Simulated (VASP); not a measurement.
# TaTi (Cmmm) in VASP: notebook

Runs on TaTi. Level: PBEsol. Tasks: single point.

Everything below comes from runs of VASP 6.6.1. Logs are shortened: lines on timing, memory, paths and dates and some standing lists are left out, and cuts for length are marked.

## 1. The structure

The structure is orthorhombic, space group Cmmm (No. 65). Conventional cell: a = 3.266 Å, b = 4.595 Å, c = 4.684 Å, α = 90.00°, β = 90.00°, γ = 90.00°. Around Ti (site symmetry mmm) lie 4 Ti at 2.82 Å and 4 Ta at 2.86 Å. Around Ta (site symmetry mmm) lie 4 Ta at 2.82 Å and 4 Ti at 2.86 Å.

The cell comes from a database or a generator and needn't be the stable form of this composition.

## 2. Single point, PBEsol

The input, INCAR:

```
SYSTEM = TaTi
PREC     = Accurate       ! precision mode
ENCUT    = 520            ! plane-wave cutoff, eV
EDIFF    = 1E-6           ! SCF threshold, eV
ISMEAR   = -1             ! smearing method
SIGMA    = 0.1            ! smearing width, eV
LREAL    = .FALSE.        ! projectors in reciprocal space
LASPH    = .TRUE.         ! aspherical terms in the spheres
NELM     = 100            ! most SCF steps
ALGO     = Normal         ! electronic algorithm
ISIF     = 2              ! what is computed and relaxed
LWAVE    = .FALSE.        ! write WAVECAR
LCHARG   = .FALSE.        ! write CHGCAR
GGA      = PS             ! functional
NBANDS   = 18             ! bands
```

The input, KPOINTS:

```
Automatic mesh
0
G
  3 3 2
  0 0 0
```

The input, POSCAR:

```
TaTi
1.0
    1.6328800000     -2.2974900000      0.0000000000
    1.6328800000      2.2974900000      0.0000000000
    0.0000000000      0.0000000000      4.6841300000
Ti Ta
1 1
Direct
    0.5000000000      0.5000000000      0.5000000000
    0.0000000000      0.0000000000      0.0000000000
```

Potentials or basis: VASP PAW PBE potentials, release 64 (Ti_sv, Ta_pv).

Launch:

```console
> cat potpaw_PBE.64/Ti_sv/POTCAR potpaw_PBE.64/Ta_pv/POTCAR > POTCAR
> mpirun -np 1 vasp_std > vasp.out
```

OUTCAR:

```text
SYSTEM = TaTi
   PREC = Accurate
   ENCUT = 520
   EDIFF = 1E-6
   ISMEAR = -1
   LREAL = .FALSE.
   LASPH = .TRUE.
   NELM = 100
   ISIF = 2
   GGA = PS

 ion  position               nearest neighbor table
   1  0.500  0.500  0.500-   2 2.86   2 2.86   2 2.86   2 2.86
   2  0.000  0.000  0.000-   1 2.86   1 2.86   1 2.86   1 2.86

  LATTYP: Found a base centered orthorhombic cell.
 ALAT       =     3.2657600000
 B/A-ratio  =     1.4070170496
 C/A-ratio  =     1.4343154427

  Lattice vectors:

 A1 = (   1.6328800000,  -2.2974900000,   0.0000000000)
 A2 = (   1.6328800000,   2.2974900000,   0.0000000000)
 A3 = (   0.0000000000,   0.0000000000,   4.6841300000)

Analysis of symmetry for initial positions (statically):
=====================================================================
 Subroutine PRICEL returns:
 Original cell was already a primitive cell.

 Routine SETGRP: Setting up the symmetry group for a
 base centered orthorhombic supercell.

 Subroutine GETGRP returns: Found  8 space group operations
 (whereof  8 operations were pure point group operations)
 out of a pool of  8 trial point group operations.

The static configuration has the point symmetry D_2h.

Analysis of symmetry for dynamics (positions and initial velocities):
=====================================================================
 Subroutine PRICEL returns:
 Original cell was already a primitive cell.

 Routine SETGRP: Setting up the symmetry group for a
 base centered orthorhombic supercell.

 Subroutine GETGRP returns: Found  8 space group operations
 (whereof  8 operations were pure point group operations)
 out of a pool of  8 trial point group operations.

The dynamic configuration has the point symmetry D_2h.

 Subroutine INISYM returns: Found  8 space group operations
 (whereof  8 operations are pure point group operations),
 and found     1 'primitive' translations

----------------------------------------------------------------------------------------

                                     Primitive cell

  volume of cell :      35.1453

  direct lattice vectors                    reciprocal lattice vectors
     1.632880000 -2.297490000  0.000000000     0.306207437 -0.217628804  0.000000000
     1.632880000  2.297490000  0.000000000     0.306207437  0.217628804  0.000000000
     0.000000000  0.000000000  4.684130000     0.000000000  0.000000000  0.213486816

  length of vectors
     2.818644602  2.818644602  4.684130000     0.375666462  0.375666462  0.213486816

  position of ions in fractional coordinates (direct lattice)
     0.500000000  0.500000000  0.500000000
     0.000000000  0.000000000  0.000000000

  ion indices of the primitive-cell ions
   primitive index   ion index
                 1           1
                 2           2

----------------------------------------------------------------------------------------

 KPOINTS: Automatic mesh

Automatic generation of k-mesh.
 Grid dimensions read from file:
 generate k-points for:    3    3    2

 Generating k-lattice:

  Cartesian coordinates                     Fractional coordinates (reciprocal lattice)
     0.102069146 -0.072542935  0.000000000     0.333333333  0.000000000  0.000000000
     0.102069146  0.072542935  0.000000000     0.000000000  0.333333333  0.000000000
     0.000000000  0.000000000  0.106743408     0.000000000  0.000000000  0.500000000

  Length of vectors
     0.125222154  0.125222154  0.106743408

  Shift w.r.t. Gamma in fractional coordinates (k-lattice)
     0.000000000  0.000000000  0.000000000

 Subroutine IBZKPT returns following result:
 ===========================================

 Found      8 irreducible k-points:

 Following reciprocal coordinates:
            Coordinates               Weight
  0.000000  0.000000  0.000000      1.000000
  0.333333  0.000000  0.000000      4.000000
  0.333333  0.333333  0.000000      2.000000
 -0.333333  0.333333  0.000000      2.000000
  0.000000  0.000000  0.500000      1.000000
  0.333333  0.000000  0.500000      4.000000
  0.333333  0.333333  0.500000      2.000000
 -0.333333  0.333333  0.500000      2.000000
   k-points           NKPTS =      8   k-points in BZ     NKDIM =      8   number of bands    NBANDS=     18
   number of dos      NEDOS =    301   number of ions     NIONS =      2
   total plane-waves  NPLWV =  20736
   dimension x,y,z NGX =    24 NGY =   24 NGZ =   36
   dimension x,y,z NGXF=    48 NGYF=   48 NGZF=   72
   ions per type =               1   1
   NGX,Y,Z   is equivalent  to a cutoff of  14.16, 14.16, 12.78 a.u.
   NGXF,Y,Z  is equivalent  to a cutoff of  28.31, 28.31, 25.55 a.u.
 SYSTEM =  TaTi
   PREC   = accura    normal or accurate (medium, high low for compatibility)
   ISTART =      0    job   : 0-new  1-cont  2-samecut
   ICHARG =      2    charge: 1-file 2-atom 10-const
   ISPIN  =      1    spin polarized calculation?
   LNONCOLLINEAR =      F non collinear calculations
   LSORBIT =      F    spin-orbit coupling
   LASPH  =      T    aspherical Exc in radial PAW
   ENCUT  =  520.0 eV  38.22 Ry    6.18 a.u.   5.24  5.24  8.71*2*pi/ulx,y,z
   NELM   =    100;   NELMIN=  2; NELMDL= -5     # of ELM steps
   EDIFF  = 0.1E-05   stopping-criterion for ELM
   LREAL  =      F    real-space projection
   EDIFFG = 0.1E-04   stopping-criterion for IOM
   NSW    =      0    number of steps for IOM
   IBRION =     -1    ionic relax: 0-MD 1-quasi-New 2-CG
   NFREE  =      0    steps in history (QN), initial steepest desc. (CG)
   ISIF   =      2    stress and relaxation
   ISYM   =      2    0-nonsym 1-usesym 2-fastsym
   POTIM  = 0.5000    time-step for ionic-motion
   TEBEG  =    0.0;   TEEND  =   0.0 temperature during run
   PSTRESS=    0.0 pullay stress
   NELECT =      23.0000    total number of electrons
   NUPDOWN=      -1.0000    fix difference up-down
   EMIN   =  10.00;   EMAX   =-10.00  energy-range for DOS
   EFERMI =   0.00;   METHOD = LEGACY
   ISMEAR =    -1;   SIGMA  =   0.10  broadening in eV -4-tet -1-fermi 0-gaus
   EFERMI_NEDOS =   21; number of points for ismear=-14 and -15
   IALGO  =     38    algorithm
   IMIX   =      4    mixing-type and parameters
     AMIX     =   0.40;   BMIX     =  1.00
     AMIX_MAG =   1.60;   BMIX_MAG =  1.00
  volume/ion in A,a.u.               =      17.57       118.59
  Fermi-wavevector in a.u.,A,eV,Ry     =   1.421331  2.685926 27.486234  2.020181
  Thomas-Fermi vector in A             =   2.542152
   LORBIT       =      0    0 simple, 1 ext, 2 COOP (PROOUT), +10 PAW based schemes
   GGA     = PS    functional components
   LHFCALC =     F    Hartree Fock is set to
   AEXX    =    0.0000 exact exchange contribution
   IVDW    =     0    specifies the selected vdW correction
   LEPSILON=     F    determine dielectric tensor
   LRPA    =     F    only Hartree local field effects (RPA)
 non-spin polarized calculation
  energy-cutoff  :      520.00
  volume of cell :       35.15
 maximum number of plane-waves:       954
 NGX is ok and might be reduce to    24
   NGX = 11   NGY = 11   NGZ = 17

 number of electron      22.9999997 magnetization

 Free energy of the ion-electron system (eV)
  ---------------------------------------------------
  ext. energy  EPLUGINS =         0.00000000
  ---------------------------------------------------
  free energy    TOTEN  =       -21.02452185 eV

  energy without entropy =      -20.90249677  energy(sigma->0) =      -20.96350931

 E-fermi :   6.6635     XC(G=0): -12.2254

 val. band max:        6.6589717580   @ k =   0.3333   0.0000   0.0000
 cond. band min:       6.6660070851   @ k =   0.3333   0.0000   0.0000
 fundamental gap:      0.0070353270
 Fermi energy:         6.6634951748

 k-point     1 :       0.0000    0.0000    0.0000
  band No.  band energies     occupation
      1     -49.3919      2.00000
      2     -27.1080      2.00000
      3     -26.5818      2.00000
      4     -26.3751      2.00000
      5     -25.5576      2.00000
      6     -25.5249      2.00000
[... 10 lines left out ...]
     17      10.6070      0.00000
     18      11.3885      0.00000

 k-point     2 :       0.3333    0.0000    0.0000
  band No.  band energies     occupation
      1     -49.3401      2.00000
      2     -27.2278      2.00000
      3     -26.9210      2.00000
      4     -26.4905      2.00000
      5     -25.8845      2.00000
      6     -25.6158      2.00000
[... 10 lines left out ...]
     17      10.8535      0.00000
     18      11.2658      0.00000

 k-point     3 :       0.3333    0.3333    0.0000
  band No.  band energies     occupation
      1     -49.2956      2.00000
      2     -27.2337      2.00000
      3     -27.1059      2.00000
      4     -26.8144      2.00000
      5     -25.8774      2.00000
      6     -25.8143      2.00000
[... 10 lines left out ...]
     17      10.5542      0.00000
     18      12.0478      0.00000

 k-point     4 :      -0.3333    0.3333    0.0000
  band No.  band energies     occupation
      1     -49.3033      2.00000
      2     -27.2506      2.00000
      3     -26.9422      2.00000
      4     -26.9025      2.00000
      5     -25.8869      2.00000
      6     -25.7066      2.00000
[... 10 lines left out ...]
     17      11.0365      0.00000
     18      11.8922      0.00000

 k-point     5 :       0.0000    0.0000    0.5000
  band No.  band energies     occupation
      1     -49.3925      2.00000
      2     -26.9800      2.00000
      3     -26.5660      2.00000
      4     -26.3750      2.00000
      5     -25.7122      2.00000
      6     -25.5439      2.00000
[... 10 lines left out ...]
     17      10.2225      0.00000
     18      10.2627      0.00000

 k-point     6 :       0.3333    0.0000    0.5000
  band No.  band energies     occupation
      1     -49.3401      2.00000
      2     -27.2623      2.00000
      3     -26.9474      2.00000
      4     -26.5016      2.00000
      5     -25.8266      2.00000
      6     -25.5997      2.00000
[... 10 lines left out ...]
     17      10.9063      0.00000
     18      11.6238      0.00000

 k-point     7 :       0.3333    0.3333    0.5000
  band No.  band energies     occupation
      1     -49.2955      2.00000
      2     -27.2264      2.00000
      3     -27.1426      2.00000
      4     -26.8676      2.00000
      5     -25.8863      2.00000
      6     -25.7505      2.00000
[... 10 lines left out ...]
     17      11.1982      0.00000
     18      14.4368      0.00000

 k-point     8 :      -0.3333    0.3333    0.5000
  band No.  band energies     occupation
      1     -49.3036      2.00000
      2     -27.2469      2.00000
      3     -26.9250      2.00000
      4     -26.8287      2.00000
      5     -25.8888      2.00000
      6     -25.7280      2.00000
[... 10 lines left out ...]
     17      10.6969      0.00000
     18      11.0299      0.00000

------------------------ aborting loop because EDIFF is reached ----------------------------------------

  FORCE on cell =-STRESS in cart. coord.  units (eV):
  Direction    XX          YY          ZZ          XY          YZ          ZX
  --------------------------------------------------------------------------------------
  -------------------------------------------------------------------------------------
  Total       -1.7737576     -2.4978539     -1.3513789     -0.0000000      0.0000000      0.0000000
  in kB      -80.8607970   -113.8703810    -61.6056998     -0.0000000      0.0000000      0.0000000
  external PRESSURE =     -85.4456259 kB  Pullay stress =       0.0000000 kB

 VOLUME and BASIS-vectors are now :
 -----------------------------------------------------------------------------
  energy-cutoff  :      520.00
  volume of cell :       35.15
      direct lattice vectors                 reciprocal lattice vectors
     1.632880000 -2.297490000  0.000000000     0.306207437 -0.217628804  0.000000000
     1.632880000  2.297490000  0.000000000     0.306207437  0.217628804  0.000000000
     0.000000000  0.000000000  4.684130000     0.000000000  0.000000000  0.213486816

 POSITION                                       TOTAL-FORCE (eV/Angst)
 -----------------------------------------------------------------------------------
      1.63288      0.00000      2.34206        -0.000000      0.000000      0.000000
      0.00000      0.00000      0.00000         0.000000      0.000000      0.000000
 -----------------------------------------------------------------------------------
    total drift:                                0.000000      0.000000     -0.000000

  FREE ENERGIE OF THE ION-ELECTRON SYSTEM (eV)
  ---------------------------------------------------
  free  energy   TOTEN  =       -21.0245218456 eV

  energy  without entropy=      -20.9024967662  energy(sigma->0) =      -20.96350931
```

Wall time 8.8 s (1 thread of AMD EPYC 7R43 (Zen 3), shared host); peak memory 0.11 GiB.

What came out:

* Free energy: -21.0245 eV
* Pressure: -8.5 GPa
* Band gap on the k mesh: none (metal or under the smearing width)

Caveat: the k mesh is coarse (spacing up to 0.79 Å⁻¹), so the values aren't converged; the PAW data sets were made with another functional, which shifts forces and pressure a little. The run has no spin-orbit coupling, so splittings on Ta are missing.

[end of part 1 of 2]
